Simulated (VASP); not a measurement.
# SnSe: pressure against volume scale, fitted and tested on a withheld row

The database entry behind the starting cell differs from later determinations by our own check (an axis about 0.9 % long against later determinations), so it need not match the best structure at ambient conditions.

System: SnSe, 4 Sn and 4 Se in the cell, space group Pnma. From the study “SnSe: structure and properties in VASP”.

Method: r2SCAN; plane waves and PAW (Sn_d, Se) (VASP 6.6.1). Settings shared by all rows: PAW datasets (Sn_d, Se), PAW release PBE 64, 2×6×5 k-mesh, ENCUT 400 eV, ISMEAR 0, SIGMA 0.05 eV. Experiment finds a gap of 0.83 eV (pmc:9284162); the computed 1.02 eV is not graded against it, since it lacks spin-orbit coupling or the sample's magnetic order. Spin-orbit coupling is left out, and with elements this heavy it would split and shift bands near the edges, and it can change the kind of a small gap. The bonds form layers, and without a dispersion term the spacing between them, and what depends on it, is unreliable. No search among competing phases was made, and a listed structure need not be the one stable at ambient conditions.

Computed values, one withheld:

```csv
volume scale,pressure (GPa)
0.94,3.572
0.96,2.246
0.98,1.055
1,-0.014
1.02,?
1.04,-1.834
1.06,-2.609
```

Q: Choose a law, fit it, and give the withheld pressure (volume scale = 1.02).

**Law.** The bulk modulus is B = −dP/d ln V, and it changes with volume, so the pressure is fitted as a parabola in u = ln(V/1). In symbols, P = c0 + c1 u + c2 u², with pressure in GPa.

**Fit.** Least squares on 6 rows gives c0 = -0.016455, c1 = -50.9566 and c2 = 112.571.

```csv
volume scale,u,computed,fit,computed − fit
0.94,-0.061875,3.572,3.5675,0.0045
0.96,-0.040822,2.246,2.2513,-0.0053
0.98,-0.020203,1.055,1.0590,-0.0040
1,0,-0.014,-0.0165,0.0025
1.04,0.039221,-1.834,-1.8418,0.0078
1.06,0.058269,-2.609,-2.6034,-0.0056
```

At V = 1, where u = 0, the slope gives B = −dP/d ln V = 51 GPa. The fit crosses zero pressure at u = -3.2e-4, V = 0.9997.

Shape and fractional positions are held, so this modulus can lie above that of a cell free to relax.

**Prediction.** At volume scale = 1.02, u = 0.019803, so the law predicts -0.9814 GPa. The computed value is -0.973 GPa, 0.0084 above the prediction (0.9 % of it). The row lies between fitted rows, so this is an interpolation. The miss is 1.6 times the rms residual of the fit, 0.0052.

Wall times in the study that this comes from, which may hold more runs than are used here (VASP, SCF, r2SCAN, SnSe, 8 atoms, k-mesh 2×6×5, cutoff 400 eV): 7 runs, 2.8 to 3.4 min each, on 4 MPI ranks of Intel Xeon Platinum 8488C (Sapphire Rapids), shared host.

[Lines on the potential files, build, host, timing and source positions are cut from VASP's logs without a mark.]

[Logs are printed without paths, hosts, clocks, repeated set-up lines and the standing remarks that a program may print on its own settings, such as how far it seeks lower states.]

[Hosts, paths, dates, database ids (printed as entryN), source tags and the programs' standing remarks are cut or masked in the printed files.]

[A measured line is paired with the nearest computed mode of its activity, which favours agreement.]

[In band tables of VASP the shares of atoms and orbitals are scaled to a sum of 1 inside the atoms' spheres.]
